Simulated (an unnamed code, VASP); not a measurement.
# ZrO2 in two plane-wave programs, part 2 of 2

One calculation is typed for both programs; each brings its own data sets. How far apart do they land? The cell is taken from a series of runs on this material, whose earlier steps may have relaxed, scaled, displaced or heated it; both programs get it as it stands.

VASP 6.6.1 and the unnamed code.

So far: The structure; the unnamed code: dielectric response, PBE.

### Step 3. VASP: dielectric response, PBE

Level of this step: PBE; plane waves and PAW (Zr_sv, O) (VASP).

The same cell, functional and mesh now go to VASP, with its own data sets.

Lines of VASP's logs that name or quote its potential files are left out.

INCAR reads:

```
SYSTEM = ZrO2
PREC = Accurate
ENCUT = 520
EDIFF = 1E-08
NELM = 120
ISMEAR = 0
SIGMA = 0.01
LREAL = .FALSE.
ALGO = Normal
GGA = PE
NBANDS = 30
LASPH = .TRUE.
LORBIT = 11
LWAVE = .FALSE.
LCHARG = .FALSE.
ISIF = 2
LEPSILON = .TRUE.
GGA_COMPAT = .FALSE.
EFERMI = MIDGAP
KPAR = 2
```

POSCAR reads:

```
ZrO2
1.0
    3.5961000000      0.0000000000      0.0000000000
    0.0000000000      3.5961000000      0.0000000000
    0.0000000000      0.0000000000      5.1770000000
Zr O
2 4
Direct
    0.0000000000      0.0000000000      0.0000000000
    0.5000000000      0.5000000000      0.5000000000
    0.0000000000      0.5000000000      0.2030000000
    0.0000000000      0.5000000000      0.7030000000
    0.5000000000      0.0000000000      0.2970000000
    0.5000000000      0.0000000000      0.7970000000
```

KPOINTS reads:

```
Automatic mesh
0
Gamma
6 6 4
0 0 0
```

The projector-augmented-wave data sets are Zr_sv and O (PBE family, release 64).

On the command line:

```sh
$ mpirun -np 2 vasp_std
```

Numbers of over 12 decimals in the logs are rounded to 6 here.

Output:

```text
[banner, memory and clock lines left out]
running    2 mpi-ranks, on    1 nodes
 distrk:  each k-point on    1 cores,    2 groups
 distr:  one band on    1 cores,    1 groups

 POSCAR found type information on POSCAR ZrO
 POSCAR found :  2 types and       6 ions
 LDA part: xc-table for (Slater+PW92), standard interpolation
 POSCAR, INCAR and KPOINTS ok, starting setup
 FFT: planning ... GRIDC
 FFT: planning ... GRID_SOFT
 FFT: planning ... GRID
 WAVECAR not read
 entering main loop
       N       E                     dE             d eps       ncg     rms          rms(c)
DAV:   1     0.447429527698E+03    0.44743E+03   -0.27869E+04  1800   0.165E+03
DAV:   2    -0.406557108285E+02   -0.48809E+03   -0.47062E+03  2378   0.437E+02
DAV:   3    -0.681085312656E+02   -0.27453E+02   -0.27334E+02  2642   0.101E+02
DAV:   4    -0.695153396444E+02   -0.14068E+01   -0.14053E+01  2682   0.181E+01
DAV:   5    -0.695490911736E+02   -0.33752E-01   -0.33750E-01  2312   0.245E+00    0.364E+01
DAV:   6    -0.572226682281E+02    0.12326E+02   -0.64519E+01  2162   0.506E+01    0.151E+01
DAV:   7    -0.573185502437E+02   -0.95882E-01   -0.43361E+00  2528   0.121E+01    0.861E+00
DAV:   8    -0.572987004081E+02    0.19850E-01   -0.42886E-01  2292   0.472E+00    0.889E-01
DAV:   9    -0.572932353277E+02    0.54651E-02   -0.96089E-02  2232   0.163E+00    0.528E-01
DAV:  10    -0.572943568553E+02   -0.11215E-02   -0.23185E-02  2006   0.115E+00    0.304E-01
DAV:  11    -0.572941544717E+02    0.20238E-03   -0.46610E-03  2108   0.480E-01    0.167E-01
DAV:  12    -0.572940769298E+02    0.77542E-04   -0.52341E-04  2032   0.158E-01    0.274E-02
DAV:  13    -0.572940827359E+02   -0.58062E-05   -0.45134E-05  2530   0.454E-02    0.141E-02
DAV:  14    -0.572940833272E+02   -0.59133E-06   -0.16626E-06  2242   0.745E-03    0.369E-03
DAV:  15    -0.572940833922E+02   -0.64998E-07   -0.28309E-07  2276   0.321E-03    0.597E-04
DAV:  16    -0.572940834143E+02   -0.22057E-07   -0.15018E-08  1606   0.743E-04    0.434E-04
DAV:  17    -0.572940833976E+02    0.16681E-07   -0.94854E-09  1350   0.676E-04    0.470E-05
DAV:  18    -0.572940834031E+02   -0.54715E-08   -0.23742E-09  1224   0.307E-04
   1 F= -.57294083E+02 E0= -.57294083E+02  d E =0.000000E+00
 Linear response reoptimize wavefunctions to high precision
DAV:   1    -0.572940833995E+02    0.35789E-08   -0.74894E-10  1242   0.147E-04
DAV:   2    -0.572940833995E+02    0.11823E-10   -0.35392E-10  1176   0.895E-05
 Linear response G [H, r] |phi>, progress :
  Direction:   1
       N       E                     dE             d eps       ncg     rms
RMM:   1    -0.186140218143E+03   -0.18614E+03    0.13438E+03  3939   0.190E+02
RMM:   2    -0.185061906720E+03    0.10783E+01   -0.60558E+01  3326   0.370E+01
RMM:   3    -0.188393087294E+03   -0.33312E+01   -0.19542E+01  4099   0.129E+01
RMM:   4    -0.188909303601E+03   -0.51622E+00   -0.30718E+00  4301   0.513E+00
RMM:   5    -0.189005213300E+03   -0.95910E-01   -0.52623E-01  4376   0.191E+00
RMM:   6    -0.189020839448E+03   -0.15626E-01   -0.10667E-01  4366   0.809E-01
RMM:   7    -0.189024126031E+03   -0.32866E-02   -0.22097E-02  4393   0.357E-01
RMM:   8    -0.189024728208E+03   -0.60218E-03   -0.88149E-03  4494   0.174E-01
RMM:   9    -0.189024930632E+03   -0.20242E-03   -0.10735E-03  4473   0.909E-02
RMM:  10    -0.189024978553E+03   -0.47921E-04   -0.19379E-03  4514   0.508E-02
RMM:  11    -0.189024996922E+03   -0.18369E-04   -0.30727E-04  4486   0.290E-02
RMM:  12    -0.189025005420E+03   -0.84978E-05   -0.40869E-04  4418   0.175E-02
RMM:  13    -0.189025007579E+03   -0.21592E-05    0.95908E-06  4321   0.112E-02
RMM:  14    -0.189025009301E+03   -0.17216E-05   -0.21237E-04  4225   0.778E-03
RMM:  15    -0.189025009343E+03   -0.41654E-07   -0.37127E-05  4119   0.585E-03
RMM:  16    -0.189025009587E+03   -0.24473E-06   -0.67182E-05  4028   0.480E-03
RMM:  17    -0.189025009680E+03   -0.92692E-07   -0.40296E-05  3890   0.419E-03
RMM:  18    -0.189025009808E+03   -0.12749E-06   -0.37258E-05  3788   0.387E-03
RMM:  19    -0.189025009784E+03    0.23055E-07   -0.26007E-05  3684   0.368E-03
RMM:  20    -0.189025009630E+03    0.15455E-06   -0.37620E-05  3568   0.358E-03
RMM:  21    -0.189025009896E+03   -0.26652E-06   -0.36828E-05  3420   0.353E-03
 Linear response G [H, r] |phi>, progress :
  Direction:   2
       N       E                     dE             d eps       ncg     rms
RMM:   1    -0.178403622590E+03   -0.17840E+03    0.14624E+03  3932   0.191E+02
RMM:   2    -0.180115679431E+03   -0.17121E+01   -0.71806E+01  3358   0.358E+01
RMM:   3    -0.183167633349E+03   -0.30520E+01   -0.16887E+01  3861   0.115E+01
RMM:   4    -0.183616781722E+03   -0.44915E+00   -0.30095E+00  4139   0.477E+00
RMM:   5    -0.183703594755E+03   -0.86813E-01   -0.54722E-01  4207   0.177E+00
RMM:   6    -0.183717632447E+03   -0.14038E-01   -0.12750E-01  4199   0.768E-01
RMM:   7    -0.183720961311E+03   -0.33289E-02   -0.99733E-03  4198   0.347E-01
[...]
RMM:  10    -0.882131270819E+00   -0.80213E-06   -0.63642E-05  3635   0.264E-03
RMM:  11    -0.882131728971E+00   -0.45815E-06   -0.39563E-05  3475   0.162E-03
RMM:  12    -0.882131923805E+00   -0.19483E-06   -0.24933E-05  3256   0.105E-03
RMM:  13    -0.882132033769E+00   -0.10996E-06   -0.16140E-05  2948   0.726E-04
[...]
RMM:   1    -0.854698878494E+00   -0.85470E+00   -0.35345E+00  6053   0.476E+00
RMM:   2    -0.892496123798E+00   -0.37797E-01   -0.84806E-02  5769   0.107E+00    0.139E+00
RMM:   3    -0.886797686959E+00    0.56984E-02   -0.39098E-02  5390   0.106E+00    0.796E-01
RMM:   4    -0.918563165045E+00   -0.31765E-01   -0.20684E-02  5382   0.102E+00    0.190E-01
RMM:   5    -0.931094973661E+00   -0.12532E-01   -0.10135E-02  6215   0.381E-01    0.485E-02
RMM:   6    -0.933220363063E+00   -0.21254E-02   -0.20021E-03  6457   0.156E-01    0.369E-02
RMM:   7    -0.934173813073E+00   -0.95345E-03   -0.72469E-04  6410   0.775E-02    0.181E-02
RMM:   8    -0.934848017827E+00   -0.67420E-03   -0.26502E-04  6505   0.411E-02    0.238E-03
RMM:   9    -0.934809794942E+00    0.38223E-04   -0.16752E-04  6788   0.203E-02    0.338E-03
RMM:  10    -0.934860315357E+00   -0.50520E-04   -0.81430E-05  6980   0.103E-02    0.181E-03
RMM:  11    -0.934892543857E+00   -0.32228E-04   -0.44704E-05  6990   0.563E-03    0.441E-04
RMM:  12    -0.934893272479E+00   -0.72862E-06   -0.24390E-05  6869   0.288E-03    0.620E-04
RMM:  13    -0.934900718531E+00   -0.74461E-05   -0.15729E-05  6819   0.177E-03    0.289E-04
RMM:  14    -0.934905512056E+00   -0.47935E-05   -0.98066E-06  6722   0.107E-03    0.971E-05
RMM:  15    -0.934905273855E+00    0.23820E-06   -0.64893E-06  6583   0.678E-04    0.121E-04
RMM:  16    -0.934908033626E+00   -0.27598E-05   -0.39906E-06  6104   0.493E-04    0.284E-05
RMM:  17    -0.934907879377E+00    0.15425E-06   -0.26959E-06  5195   0.351E-04    0.903E-06
 change of polarisation eV/A/(eV/A) component  1 :     1.754    -0.029    -0.036
 dielectric tensor                  component  1 :     5.740    -0.078    -0.097
 Linear response to external field, progress :
  Direction:   2
       N       E                     dE             d eps       ncg     rms          rms(c)
RMM:   1    -0.854699018006E+00   -0.85470E+00   -0.35345E+00  6053   0.476E+00
RMM:   2    -0.892496084864E+00   -0.37797E-01   -0.84997E-02  5766   0.107E+00    0.139E+00
RMM:   3    -0.886797936053E+00    0.56981E-02   -0.39101E-02  5386   0.106E+00    0.796E-01
RMM:   4    -0.918564142906E+00   -0.31766E-01   -0.20685E-02  5380   0.102E+00    0.190E-01
RMM:   5    -0.931095199435E+00   -0.12531E-01   -0.10136E-02  6212   0.381E-01    0.485E-02
RMM:   6    -0.933220599893E+00   -0.21254E-02   -0.20149E-03  6455   0.156E-01    0.369E-02
RMM:   7    -0.934175186844E+00   -0.95459E-03   -0.76166E-04  6409   0.775E-02    0.181E-02
RMM:   8    -0.934849240200E+00   -0.67405E-03   -0.28855E-04  6512   0.411E-02    0.238E-03
RMM:   9    -0.934810128118E+00    0.39112E-04   -0.17577E-04  6796   0.202E-02    0.339E-03
RMM:  10    -0.934860302489E+00   -0.50174E-04   -0.87557E-05  6978   0.103E-02    0.182E-03
RMM:  11    -0.934892841278E+00   -0.32539E-04   -0.54808E-05  6953   0.562E-03    0.447E-04
RMM:  12    -0.934893654458E+00   -0.81318E-06   -0.29379E-05  6899   0.290E-03    0.616E-04
RMM:  13    -0.934900853669E+00   -0.71992E-05   -0.21572E-05  6803   0.178E-03    0.302E-04
RMM:  14    -0.934905591217E+00   -0.47375E-05   -0.12684E-05  6735   0.106E-03    0.108E-04
RMM:  15    -0.934905970749E+00   -0.37953E-06   -0.93906E-06  6469   0.678E-04    0.945E-05
RMM:  16    -0.934908285579E+00   -0.23148E-05   -0.52112E-06  6277   0.488E-04    0.310E-05
RMM:  17    -0.934908081697E+00    0.20388E-06   -0.39389E-06  5192   0.349E-04    0.103E-05
RMM:  18    -0.934908208939E+00   -0.12724E-06   -0.22515E-06  4407   0.283E-04    0.149E-05
RMM:  19    -0.934908059597E+00    0.14934E-06   -0.16028E-06  3972   0.250E-04    0.263E-05
RMM:  20    -0.934908008836E+00    0.50760E-07   -0.87407E-07  3810   0.233E-04    0.323E-05
RMM:  21    -0.934908313258E+00   -0.30442E-06   -0.52435E-07  3774   0.223E-04    0.231E-05
RMM:  22    -0.934908360212E+00   -0.46954E-07   -0.27028E-07  3539   0.216E-04    0.230E-05
RMM:  23    -0.934908329999E+00    0.30213E-07   -0.96215E-08  3216   0.212E-04    0.250E-05
RMM:  24    -0.934908439278E+00   -0.10928E-06   -0.10423E-07  3127   0.210E-04    0.215E-05
 change of polarisation eV/A/(eV/A) component  2 :    -0.029     1.754    -0.008
 dielectric tensor                  component  2 :    -0.078     5.740    -0.022
 Linear response to external field, progress :
  Direction:   3
       N       E                     dE             d eps       ncg     rms          rms(c)
RMM:   1    -0.768724907526E+00   -0.76872E+00   -0.30263E+00  3811   0.463E+00
RMM:   2    -0.794320805177E+00   -0.25596E-01   -0.79101E-02  3638   0.106E+00    0.148E+00
RMM:   3    -0.775606103854E+00    0.18715E-01   -0.11038E-01  3156   0.174E+00    0.798E-01
RMM:   4    -0.788137664058E+00   -0.12532E-01   -0.20983E-02  3521   0.808E-01    0.416E-01
RMM:   5    -0.811408009661E+00   -0.23270E-01   -0.10727E-02  3645   0.539E-01    0.120E-01
RMM:   6    -0.818538837607E+00   -0.71308E-02   -0.36812E-03  3759   0.263E-01    0.461E-02
RMM:   7    -0.819410308022E+00   -0.87147E-03   -0.10033E-03  3865   0.139E-01    0.235E-02
RMM:   8    -0.820185111818E+00   -0.77480E-03   -0.27481E-04  4020   0.761E-02    0.115E-02
RMM:   9    -0.820105413389E+00    0.79698E-04   -0.34725E-04  3961   0.412E-02    0.634E-03
RMM:  10    -0.820247788738E+00   -0.14238E-03   -0.19380E-04  4309   0.218E-02    0.165E-03
RMM:  11    -0.820265253140E+00   -0.17464E-04   -0.12887E-04  4420   0.103E-02    0.180E-03
RMM:  12    -0.820266782346E+00   -0.15292E-05    0.59694E-06  4159   0.576E-03    0.785E-04
RMM:  13    -0.820280656254E+00   -0.13874E-04   -0.34437E-05  4494   0.323E-03    0.542E-04
RMM:  14    -0.820282379346E+00   -0.17231E-05    0.10630E-05  4181   0.188E-03    0.299E-04
RMM:  15    -0.820292028816E+00   -0.96495E-05   -0.11971E-05  4224   0.126E-03    0.182E-04
RMM:  16    -0.820287947969E+00    0.40808E-05   -0.25852E-06  4192   0.825E-04    0.110E-04
RMM:  17    -0.820288698955E+00   -0.75099E-06   -0.37342E-06  3934   0.545E-04    0.983E-05
RMM:  18    -0.820290153869E+00   -0.14549E-05   -0.20537E-06  3749   0.411E-04    0.426E-05
RMM:  19    -0.820290155400E+00   -0.15312E-08   -0.17002E-06  2904   0.318E-04    0.491E-05
RMM:  20    -0.820290669358E+00   -0.51396E-06   -0.11424E-06  2997   0.286E-04    0.270E-05
RMM:  21    -0.820291101163E+00   -0.43180E-06   -0.62697E-07  2773   0.262E-04    0.613E-06
 change of polarisation eV/A/(eV/A) component  3 :    -0.041     0.024     1.536
 dielectric tensor                  component  3 :    -0.110     0.065     5.151
 Born effective charges drift removed
```

Parts of OUTCAR (step 3):

```text
ion  position               nearest neighbor table
   1  0.000  0.000  0.000-   3 2.08   6 2.08   3 2.08   6 2.08   5 2.37   4 2.37   5 2.37   4 2.37
                             2 3.63   2 3.63   2 3.63   2 3.63   2 3.63   2 3.63   2 3.63   2 3.63
   2  0.500  0.500  0.500-   4 2.08   5 2.08   5 2.08   4 2.08   3 2.37   6 2.37   3 2.37   6 2.37
                             1 3.63   1 3.63   1 3.63   1 3.63   1 3.63   1 3.63   1 3.63   1 3.63
   3  0.000  0.500  0.203-   1 2.08   1 2.08   2 2.37   2 2.37
   4  0.000  0.500  0.703-   2 2.08   2 2.08   1 2.37   1 2.37
   5  0.500  0.000  0.297-   2 2.08   2 2.08   1 2.37   1 2.37
   6  0.500  0.000  0.797-   1 2.08   1 2.08   2 2.37   2 2.37

  LATTYP: Found a simple tetragonal cell.
 ALAT       =     3.5961000000
 C/A-ratio  =     1.4396151386

 Subroutine GETGRP returns: Found 16 space group operations
 (whereof  8 operations were pure point group operations)

The static configuration has the point symmetry D_2d.
 The point group associated with its full space group is D_4h.

 Found     30 irreducible k-points:

   k-points           NKPTS =     30   k-points in BZ     NKDIM =     30   number of bands    NBANDS=     30

   dimension x,y,z NGX =    28 NGY =   28 NGZ =   40
   dimension x,y,z NGXF=    56 NGYF=   56 NGZF=   80

   ENCUT  =  520.0 eV  38.22 Ry    6.18 a.u.   6.69  6.69  9.63*2*pi/ulx,y,z

   NELECT =      48.0000    total number of electrons

 k-points in reciprocal lattice and weights: Automatic mesh
   0.00000000  0.00000000  0.00000000       0.007
   0.16666667  0.00000000  0.00000000       0.028
   0.33333333  0.00000000  0.00000000       0.028
   0.50000000  0.00000000  0.00000000       0.014
   0.16666667  0.16666667  0.00000000       0.028
   0.33333333  0.16666667  0.00000000       0.056
   0.50000000  0.16666667  0.00000000       0.028
   0.33333333  0.33333333  0.00000000       0.028
   0.50000000  0.33333333  0.00000000       0.028
[...]
0.50000000  0.33333333  0.50000000       0.028
   0.50000000  0.50000000  0.50000000       0.007

 average (electrostatic) potential at core
       1 -75.9178       2 -75.9178       3 -66.8541       4 -66.8541       5 -66.8541
       6 -66.8541

  Total        2.2376911      2.2376911      2.5949583      0.0000000      0.0000000     -0.0000000
  in kB       53.5511793     53.5511793     62.1010975      0.0000000      0.0000000     -0.0000000
  external PRESSURE =      56.4011520 kB  Pullay stress =       0.0000000 kB

  energy-cutoff  :      520.00
  volume of cell :       66.95
      direct lattice vectors                 reciprocal lattice vectors
     3.596100000  0.000000000  0.000000000     0.278079030  0.000000000  0.000000000
     0.000000000  3.596100000  0.000000000     0.000000000  0.278079030  0.000000000
     0.000000000  0.000000000  5.177000000     0.000000000  0.000000000  0.193162063

 POSITION                                       TOTAL-FORCE (eV/Angst)
 -----------------------------------------------------------------------------------
      0.00000      0.00000      0.00000         0.000000      0.000000      0.000000
      1.79805      1.79805      2.58850        -0.000000     -0.000000      0.000000
      0.00000      1.79805      1.05093        -0.000000      0.000000     -0.024948
      0.00000      1.79805      3.63943         0.000000     -0.000000     -0.024948
      1.79805      0.00000      1.53757         0.000000      0.000000      0.024948
      1.79805      0.00000      4.12607         0.000000      0.000000      0.024948
 -----------------------------------------------------------------------------------
    total drift:                                0.000000      0.000000      0.000000

 MACROSCOPIC STATIC DIELECTRIC TENSOR (including local field effects in DFT)
 ------------------------------------------------------
           5.740086     0.000000     0.000000
           0.000000     5.740086     0.000000
          -0.000000     0.000000     5.151296
 ------------------------------------------------------

 PIEZOELECTRIC TENSOR (including local field effects)  for field in x, y, z        (C/m^2)
          XX          YY          ZZ          XY          YZ          ZX
  --------------------------------------------------------------------------------
  x     0.00000     0.00000     0.00000     0.00000     0.00000     0.00000
  y     0.00000    -0.00000    -0.00000     0.00000     0.00000     0.00000
  z     0.00000     0.00000     0.00000     0.00000     0.00000     0.00000

 BORN EFFECTIVE CHARGES (including local field effects) (in |e|, cummulative output)
 ---------------------------------------------------------------------------------
 ion    1
    1     5.77181     0.00000     0.00000
    2     0.00000     5.77181     0.00000
    3     0.00000     0.00000     4.99675
 ion    2
    1     5.77181     0.00000     0.00000
    2     0.00000     5.77181     0.00000
    3     0.00000     0.00000     4.99675
 ion    3
    1    -2.14398     0.00000     0.00000
    2     0.00000    -3.62783     0.00000
    3     0.00000     0.00000    -2.49837
 ion    4
    1    -3.62783     0.00000     0.00000
    2     0.00000    -2.14398     0.00000
    3     0.00000     0.00000    -2.49837
 ion    5
    1    -2.14398     0.00000     0.00000
    2     0.00000    -3.62783     0.00000
    3     0.00000     0.00000    -2.49837
 ion    6
    1    -3.62783     0.00000     0.00000
    2     0.00000    -2.14398     0.00000
    3     0.00000     0.00000    -2.49837
```

### Step 4. Comparison

Known differences besides the potentials themselves: fixed occupations in the unnamed code, narrow Gaussian smearing in VASP; VASP's response is taken on the typed mesh, the unnamed code refines its own for the field response alone; the cutoff is 420 eV in the unnamed code and 520 eV in VASP. Total energies have different zeros and are not compared.

The two programs side by side:

```
                                     quantity  unnamed  VASP  difference
                                        ε∞ xx    5.74   5.74     -0.04 %
                                        ε∞ yy    5.74   5.74     -0.04 %
                                        ε∞ zz    5.15   5.15     -0.05 %
Born charge of Zr1 (mean of the diagonal) (e)    5.52   5.51        0.00
 Born charge of O3 (mean of the diagonal) (e)   -2.76  -2.76        0.00
```

### Step 5. What came out

```
difference in ε∞ zz (dielectric response, PBE) : -0.050 %
```

What this shows: The difference in ε∞ zz is -0.050 % (dielectric response, PBE), within the 5 % picked in this series as the mark of a large difference. How closely two codes agree says nothing of how well the functional describes the real material.

[Lines on the potential files, build, host, timing and source positions are cut from VASP's logs without a mark.]

[Logs are printed without paths, hosts, clocks, repeated set-up lines and the standing remarks that a program may print on its own settings, such as how far it seeks lower states.]

[Hosts, paths, dates, database ids (printed as entryN), source tags and the programs' standing remarks are cut or masked in the printed files.]

[VASP runs that did not converge can be left out without a line of their own.]
